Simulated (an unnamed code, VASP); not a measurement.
# Cross-check of HfO2 between VASP and the unnamed code, part 2 of 2

One calculation is typed for both programs; each brings its own data sets. How far apart do they land? The cell is taken from a series of runs on this material, whose earlier steps may have relaxed, scaled, displaced or heated it; both programs get it as it stands.

VASP 6.6.1 and the unnamed code.

So far: Set-up; VASP: zone-centre phonons, PBEsol, pair 1.

## (3) the unnamed code: zone-centre phonons, PBEsol, pair 1

Level of this step: the unnamed code beside VASP: Kohn-Sham DFT, plane waves, PBEsol (unnamed code).

The unnamed code runs on its PAW soft_1 files.

The same cell, functional and mesh now go to the unnamed code, which takes its cutoff from its data sets.

Contents of input.yaml:

```yaml
crystal:
  lattice:
    - [0.0206234858, 2.5268535112, 2.5206750311]
    - [2.5268535112, 0.0206234858, 2.5206750311]
    - [2.547476997, 2.547476997, 0.0]
  atoms:
    - { symbol: O, position: [0.2487356204, 0.2487356204, 0.2512643796] }
    - { symbol: O, position: [0.7512643796, 0.7512643796, 0.7487356204] }
    - { symbol: Hf, position: [0.0, 0.0, 0.0] }
kpoints:
  mp_grid: { grid: [8, 8, 8] }
hamiltonian:
  xc: pbesol
  pseudopotentials: { kind: paw, paw: { folder: soft_1 }, xc_functional: pbe }
scf:
  occupations: { method: fixed }
output:
  eigenvalues: true
phonons:
  method: dfpt
```

Launch:

```
$ dft run input.yaml --threads 4 --pin off --max-ram 10240MiB --backend cpu --events-out ev --progress --plain --runs-dir out
```

Numbers of over 12 decimals in the logs are rounded to 6 here.

Log:

```text
zone centre: on kpoints.mp_grid the ground state, and the responses unless they are solved on pairs of k-points, stand on 150 of the mesh's 512 k-points, reduced under 2 symmetry operations, with k and −k counted as one. Each operation leaves every solved displacement unchanged or reverses it
Engine: dft, aarch64-unknown-linux-gnu
Pseudopotentials: kind: paw
Pseudopotential: O, paw, valence charge 6, recommended cutoff 420 eV (normal), soft_1/O.paw
Pseudopotential: Hf, paw, valence charge 26, recommended cutoff 420 eV (normal), soft_1/Hf.paw
Functional definition: PBEsol
  exchange = pbesol_x
  correlation = pbesol_c
Crystal: 3 atoms, lattice volume = 32.187 Å³
Basis set: ecut = 420 eV, 611 PW (Γ), exchange–correlation on 60×60×60 points (8 copies of the dense FFT grid, shifted against one another)
Bands: 23, of which v1, the nominal top of the filled ones, is band 19 counted from 1 (18 counted from 0)
Symmetry: 8 space group operations
k-points: 150 of 512 (irreducible under 2 space group operations, time reversal used)
Non-local potential: O, projectors of the file, l = 0: 2, l = 1: 2, l = 2: 1
Non-local potential: Hf, projectors of the file, l = 0: 3, l = 1: 2, l = 2: 2, l = 3: 3
PAW form: soft (Blöchl's): semilocal exchange-correlation on the pseudo side does not see the compensation charge
PAW frozen core: O, regenerated for the run's functional, and the local potential with it (the file was generated under x = pbe(κ = 0.804, μ = 0.219515), c = pbe(β = 0.066725))
PAW frozen core: Hf, regenerated for the run's functional, and the local potential with it (the file was generated under x = pbe(κ = 0.804, μ = 0.219515), c = pbe(β = 0.066725))
PAW one-centre angular grid: O, 110 points (default); XC on 64 Gauss nodes
PAW one-centre angular grid: Hf, 590 points (default); XC on 64 Gauss nodes
Initial density: superposition of atomic densities (chi_scale 0.1, normalization cell, long waves kept (reshape's long-wave potential 0.00 eV rms))
Initial wavefunctions: pseudopotential atomic-orbital guess
Functional: x = pbesol(κ = 0.804, μ = 0.123457), c = pbesol(β = 0.046)
SCF iter   1: F=—  HF=-16726.432421 eV  |F-HF|=—  |Δ(HF+E_count)|=         —  Δρ=9.04e-2  dr2=1.93e0  ethr=3.10e-3  ⟨swp⟩=4.1  Hψ=11368  notcnv=0  defer=292
preconditioner: auto → none  [insulator: Δε(μ)=3.001 eV  Ē_g=19.262 eV  n_scr=14 (ndim 8)  ℏωp=39.3 eV  f_vac=0.001  ε∞_Penn≈5.2]
SCF iter   2: F=—  HF=-16725.940980 eV  |F-HF|=—  |Δ(HF+E_count)|=   4.91e-1  Δρ=3.80e-2  dr2=4.09e-1  ethr=3.10e-3  ⟨swp⟩=2.2  Hψ=8111  notcnv=0  defer=260
SCF iter   3: F=—  HF=-16725.860204 eV  |F-HF|=—  |Δ(HF+E_count)|=   8.08e-2  Δρ=2.62e-2  dr2=1.15e-1  ethr=1.08e-3  ⟨swp⟩=2.0  Hψ=5996  notcnv=0  defer=300
SCF iter   4: F=—  HF=-16725.844880 eV  |F-HF|=—  |Δ(HF+E_count)|=   1.53e-2  Δρ=6.56e-3  dr2=5.42e-3  ethr=3.02e-4  ⟨swp⟩=2.3  Hψ=5718  notcnv=0  defer=300
SCF iter   5: F=—  HF=-16725.848452 eV  |F-HF|=—  |Δ(HF+E_count)|=   3.57e-3  Δρ=2.91e-3  dr2=1.05e-3  ethr=1.43e-5  ⟨swp⟩=2.0  Hψ=6851  notcnv=0  defer=300
SCF iter   6: F=—  HF=-16725.848444 eV  |F-HF|=—  |Δ(HF+E_count)|=   8.16e-6  Δρ=3.72e-4  dr2=1.62e-5  ethr=2.75e-6  ⟨swp⟩=2.0  Hψ=5706  notcnv=0  defer=297
SCF iter   7: F=—  HF=-16725.848441 eV  |F-HF|=—  |Δ(HF+E_count)|=   2.66e-6  Δρ=4.34e-5  dr2=5.03e-7  ethr=4.26e-8  ⟨swp⟩=2.4  Hψ=5623  notcnv=0  defer=2
SCF iter   8: F=—  HF=-16725.848442 eV  |F-HF|=—  |Δ(HF+E_count)|=   8.86e-7  Δρ=4.68e-6  dr2=3.16e-9  ethr=1.32e-9  ⟨swp⟩=2.1  Hψ=6258  notcnv=0
SCF iter   9: F=—  HF=-16725.848442 eV  |F-HF|=—  |Δ(HF+E_count)|=   2.42e-9  Δρ=1.02e-6  dr2=2.81e-10  ethr=8.31e-12  ⟨swp⟩=2.4  Hψ=6415  notcnv=0
SCF iter  10: F=-16725.848442 eV  HF=-16725.848442 eV  |F-HF|=1.09e-11  |Δ(HF+E_count)|=  1.09e-11  Δρ=2.24e-7  dr2=1.25e-11  ethr=1.00e-12  ⟨swp⟩=8.4  Hψ=23248  notcnv=0
SCF 1 converged in 10 iterations: F = -16725.848442 eV  dr2 = 1.25e-11
  greatest PAW one-centre occupation: 0.999 electrons in one spin orbital (limit 2), on the Hf atom at site 2 (counted from 0), in its partial waves of l = 3
DFPT response loops at Γ: preconditioner auto → none (the input reference at scf.mixing.eps_inf says where Resta's filter doesn't serve); β = 0.50; Broyden in place of MSR1
SCF converged after 10 iterations
Free energy (F): -16725.848442 eV
Harris-Foulkes:  -16725.848442 eV  (|F-HF|=1.09e-11)
Internal energy: -16725.848442 eV  (E = F + TS)
E sigma→0 (E₀):  -16725.848442 eV
Fermi energy:    14.928080 eV
--- Per-component energies (eV) ---
  E_band       = 11.250800
  E_kinetic    = 742.356940
  E_local      = -6944.698389  (includes V_loc(G=0)·N_el)
  E_nonlocal   = 176.375756
  E_hartree    = 3312.643980
  E_xc         = -405.960468
  E_vxc        = -436.182309  (∫ρ·V_xc dr)
  E_paw        = -7892.633908  (= ΣΔE_a)
  E_vpaw       = -151.890607  (= ΣTr[D̂ρ^β])
  E_aug_tail   = 0.001727  (compensation charges beyond the density's cutoff)
  E_ewald      = -5715.255713
  E_core_change = 1.321632  (= ΣΔE_core)
  E_smearing   = -0.000000  (= −TS)
  E_closure    = -0.000000  (closes the sum)
  Σ components = -16725.848442   (vs F -16725.848442, Δ=0.00e0)
--- Band table (eV; the first three rows and the last of 150) ---
  k-point 0: bands = [... 15 lower, 9.4112, 14.2502, 14.2842, 14.3004, 18.7012, 18.7244, 20.5947, 25.4208]
  k-point 1: bands = [... 15 lower, 9.8034, 13.8205, 13.9620, 13.9949, 19.0075, 19.0137, 21.2077, 24.6740]
  k-point 2: bands = [... 15 lower, 10.8241, 12.8882, 13.4473, 13.4478, 19.4309, 19.4733, 21.8613, 24.0740]
  k-point 149: bands = [... 15 lower, 11.4238, 13.1957, 13.3542, 14.9281, 18.5916, 20.3974, 21.6290, 23.0422]
--- Phonons (Γ-DFPT): 4 representative perturbations + reference, on 150 of 512 k-points (Σ response iterations 15) ---
  k mesh reduced under 2 symmetry operations, with k and −k counted as one. Each operation leaves every solved displacement unchanged or reverses it
  ASR residual: 9.384e-5 → 0.000e0 eV/Å²; symmetrization residual: 3.493e-6 eV/Å²
  ASR residual per site (eV/Å²): 9.38e-5 9.38e-5 1.76e-5
  Γ frequencies (cm⁻¹): 0.00 0.00 0.00 223.43 234.02 242.24 574.28 578.06 580.75
  non-analytic LO–TO correction: not included (Born effective charges unavailable; polar crystals: no LO–TO splitting at Γ)
```

It took 12 s on 4 threads of Arm Neoverse V2, shared host; peak memory 0.66 GiB.

## (4) Side by side

Known differences besides the potentials themselves: fixed occupations in the unnamed code, narrow Gaussian smearing in VASP; the data sets hold 38 valence electrons in the unnamed code (on its PAW soft_1 files) and 22 in VASP; the cutoff is 420 eV in the unnamed code and 600 eV in VASP; the unnamed code makes its cores anew for this functional, VASP keeps those of its PBE data sets. Total energies have different zeros and are not compared.

The two programs side by side:

| quantity | unnamed code | VASP | difference |
| --- | --- | --- | --- |
| optical mode 1 (cm⁻¹) | 223.4 | 218.8 | +2.14 % |
| optical mode 2 (cm⁻¹) | 234.0 | 229.3 | +2.05 % |
| optical mode 3 (cm⁻¹) | 242.2 | 237.5 | +1.99 % |
| optical mode 4 (cm⁻¹) | 574.3 | 571.0 | +0.58 % |
| optical mode 5 (cm⁻¹) | 578.1 | 574.5 | +0.61 % |
| optical mode 6 (cm⁻¹) | 580.8 | 577.4 | +0.59 % |

Modes are paired by rising frequency, not by their patterns, so a pair may set unlike modes beside each other; they are those without the splitting of longitudinal modes.

## (5) VASP: zone-centre phonons, PBEsol, pair 2

Second derivatives magnify differences that forces hide, and they need a tight electronic threshold. The cell compared in this pair holds 32.29 Å³, against 32.19 Å³ for the pair before.

Contents of INCAR:

```
SYSTEM = HfO2
PREC = Accurate
ENCUT = 600
EDIFF = 1E-08
NELM = 120
ISMEAR = 0
SIGMA = 0.01
LREAL = .FALSE.
ALGO = Normal
GGA = PS
NBANDS = 17
LASPH = .TRUE.
LORBIT = 11
LWAVE = .FALSE.
LCHARG = .FALSE.
ISIF = 2
IBRION = 8
GGA_COMPAT = .FALSE.
EFERMI = MIDGAP
KPAR = 2
```

Contents of POSCAR:

```
HfO2
1.0
    0.0409963178      2.5317032237      2.5193120848
    2.5317032237      0.0409963178      2.5193120848
    2.5726995415      2.5726995415      0.0000000000
O Hf
2 1
Direct
    0.2475374290      0.2475374290      0.2524625710
    0.7524625710      0.7524625710      0.7475374290
    0.0000000000      0.0000000000      0.0000000000
```

Contents of KPOINTS:

```
Automatic mesh
0
Gamma
8 8 8
0 0 0
```

The projector-augmented-wave data sets are O and Hf_pv (PBE family, release 64).

Launch:

```
$ mpirun -np 2 vasp_std
```

Log:

```text
[banner, memory and clock lines left out]
running    2 mpi-ranks, on    1 nodes
[...]
[... a notice as in an earlier step ...]

 LDA part: xc-table for (Slater+PW92), standard interpolation
 POSCAR, INCAR and KPOINTS ok, starting setup
[...]
entering main loop
       N       E                     dE             d eps       ncg     rms          rms(c)
DAV:   1     0.101260003855E+03    0.10126E+03   -0.13939E+04  3230   0.144E+03
DAV:   2    -0.327103127113E+02   -0.13397E+03   -0.13042E+03  4340   0.316E+02
DAV:   3    -0.368362601527E+02   -0.41259E+01   -0.41153E+01  3748   0.497E+01
DAV:   4    -0.368604821030E+02   -0.24222E-01   -0.24217E-01  4213   0.420E+00
[...]
DAV:  13    -0.316235255692E+02   -0.46043E-06   -0.74772E-07  4091   0.742E-03    0.875E-03
DAV:  14    -0.316235256465E+02   -0.77291E-07   -0.51552E-08  3687   0.184E-03    0.917E-04
DAV:  15    -0.316235256403E+02    0.61998E-08   -0.53203E-09  2388   0.555E-04
   1 F= -.31623526E+02 E0= -.31623526E+02  d E =0.000000E+00
[...]
RMM:  13    -0.224475682175E+00   -0.12175E-07   -0.36973E-07 10684   0.239E-05    0.206E-05
RMM:  14    -0.224475684494E+00   -0.23189E-08   -0.19418E-07  9006   0.179E-05    0.784E-06
RMM:  15    -0.224475686925E+00   -0.24306E-08   -0.93783E-08  7971   0.152E-05    0.335E-06
 first order change of Fermi-energy   0.34543E-04
 force on displaced ion       3 direction 1 :  -5.028   0.878   0.000
 Linear response progress:
  Degree of freedom:   4/  4
       N       E                     dE             d eps       ncg     rms          rms(c)
RMM:   1    -0.233112366825E+00   -0.23311E+00    0.21893E+00  3985   0.965E+00
RMM:   2    -0.226461891312E+00    0.66505E-02   -0.28718E-02  4868   0.115E+00    0.789E-01
RMM:   3    -0.225587976641E+00    0.87391E-03   -0.10025E-03  5874   0.158E-01    0.416E-01
RMM:   4    -0.224899731897E+00    0.68824E-03   -0.12051E-04  6295   0.671E-02    0.190E-01
[...]
RMM:  14    -0.224514582583E+00   -0.23039E-08   -0.24000E-07  6245   0.198E-05    0.880E-06
RMM:  15    -0.224514586258E+00   -0.36744E-08   -0.12672E-07  5118   0.159E-05    0.387E-06
RMM:  16    -0.224514585878E+00    0.37992E-09   -0.75972E-08  4448   0.140E-05    0.387E-06
 first order change of Fermi-energy   0.47772E-04
 force on displaced ion       3 direction 3 :   0.000   0.000  -5.168
 Linear response finished
```

From OUTCAR (step 5):

```text
  Total       -1.2589982     -1.2589982     -0.7985202     -0.4404534      0.0000000      0.0000000
  in kB      -62.4758304    -62.4758304    -39.6253266    -21.8568171      0.0000000      0.0000000
  external PRESSURE =     -54.8589958 kB  Pullay stress =       0.0000000 kB

 POSITION                                       TOTAL-FORCE (eV/Angst)
 -----------------------------------------------------------------------------------
      1.28635      1.28635      1.24725         0.000000      0.000000      0.017235
      3.85905      3.85905      3.79138        -0.000000     -0.000000     -0.017235
      0.00000      0.00000      0.00000         0.000000      0.000000      0.000000
 -----------------------------------------------------------------------------------
    total drift:                                0.000000      0.000000      0.000000

[... 1 part as in an earlier step ...]

[... 1 further part left out ...]
```

## (6) the unnamed code: zone-centre phonons, PBEsol, pair 2

The same cell, functional and mesh now go to the unnamed code, which takes its cutoff from its data sets.

The cell is taken from a series of runs on this material, whose earlier steps may have relaxed, scaled, displaced or heated it; both programs get it as it stands.

input.yaml, the sections that differ from step 3:

```yaml
crystal:
  lattice:
    - [0.0409963178, 2.5317032237, 2.5193120848]
    - [2.5317032237, 0.0409963178, 2.5193120848]
    - [2.5726995415, 2.5726995415, 0.0]
  atoms:
    - { symbol: O, position: [0.247537429, 0.247537429, 0.252462571] }
    - { symbol: O, position: [0.752462571, 0.752462571, 0.747537429] }
    - { symbol: Hf, position: [0.0, 0.0, 0.0] }
# kpoints, hamiltonian, scf, output, phonons: as in step 3
```

Launch:

```
$ dft run input.yaml --threads 4 --pin off --max-ram 10240MiB --backend cpu --events-out ev --progress --plain --runs-dir out
```

Log:

```text
[...]
Crystal: 3 atoms, lattice volume = 32.287 Å³
Basis set: ecut = 420 eV, 619 PW (Γ), exchange–correlation on 60×60×60 points (8 copies of the dense FFT grid, shifted against one another)
Bands: 23, of which v1, the nominal top of the filled ones, is band 19 counted from 1 (18 counted from 0)
Symmetry: 8 space group operations
k-points: 150 of 512 (irreducible under 2 space group operations, time reversal used)
[...]
k-point 2: bands = [... 15 lower, 10.7485, 12.8457, 13.3986, 13.3999, 19.3246, 19.4072, 21.7887, 23.8835]
  k-point 149: bands = [... 15 lower, 11.4266, 13.0574, 13.3733, 14.8847, 18.5237, 20.3246, 21.5590, 22.8503]
[...]
ASR residual: 3.501e-5 → 0.000e0 eV/Å²; symmetrization residual: 2.653e-6 eV/Å²
  ASR residual per site (eV/Å²): 3.50e-5 3.50e-5 1.59e-5
  Γ frequencies (cm⁻¹): 0.00 0.00 0.00 209.34 232.29 247.74 567.75 575.76 581.66
[...]
[key lines of the parts left out:]
SCF converged after 10 iterations
Free energy (F): -16725.841655 eV
Fermi energy:    14.884707 eV
```

Run time: 12 s. Hardware: 4 threads of Arm Neoverse V2, shared host; peak memory 0.69 GiB.

## (7) Side by side

What differs besides the data sets and the points named for the pairs above, as far as they apply: the data sets hold 38 valence electrons in the unnamed code (on its PAW soft_1 files) and 22 in VASP. Total energies have different zeros and are not compared.

The two programs side by side:

```
             quantity  unnamed  VASP  difference
optical mode 1 (cm⁻¹)   209.3  204.1     +2.55 %
optical mode 2 (cm⁻¹)   232.3  227.3     +2.17 %
optical mode 3 (cm⁻¹)   247.7  243.0     +1.94 %
optical mode 4 (cm⁻¹)   567.8  564.1     +0.65 %
optical mode 5 (cm⁻¹)   575.8  572.2     +0.62 %
optical mode 6 (cm⁻¹)   581.7  578.1     +0.62 %
```

Modes are paired by rising frequency, not by their patterns, so a pair may set unlike modes beside each other; they are those without the splitting of longitudinal modes.

## (8) Outcome

| Quantity | Value |
| --- | --- |
| r.m.s. difference of the optical zone-centre modes, each program's sorted by frequency (zone-centre phonons, PBEsol, pair 1) | 4.1 cm⁻¹ |
| difference in optical mode 1 (zone-centre phonons, PBEsol, pair 1) | +2.1 % |
| r.m.s. difference of the optical zone-centre modes, each program's sorted by frequency (zone-centre phonons, PBEsol, pair 2) | 4.3 cm⁻¹ |
| difference in optical mode 1 (zone-centre phonons, PBEsol, pair 2) | +2.6 % |

What this shows: The r.m.s. difference of the optical zone-centre modes, each program's sorted by frequency is 4.1 cm⁻¹ (zone-centre phonons, PBEsol, pair 1). The data sets hold unlike numbers of valence electrons (38 in the unnamed code and 22 in VASP), so part of the differences may come from the potentials. Among the rows given in per cent, the largest difference of the zone-centre phonons, PBEsol, pair 1 pair is in optical mode 1, +2.1 %. Among the rows given in per cent, the largest difference of the zone-centre phonons, PBEsol, pair 2 pair is in optical mode 1, +2.6 %. How closely two codes agree says nothing of how well the functional describes the real material.

[Lines on the potential files, build, host, timing and source positions are cut from VASP's logs without a mark.]

[Logs are printed without paths, hosts, clocks, repeated set-up lines and the standing remarks that a program may print on its own settings, such as how far it seeks lower states.]

[Hosts, paths, dates, database ids (printed as entryN), source tags and the programs' standing remarks are cut or masked in the printed files.]

[VASP runs that did not converge can be left out without a line of their own.]
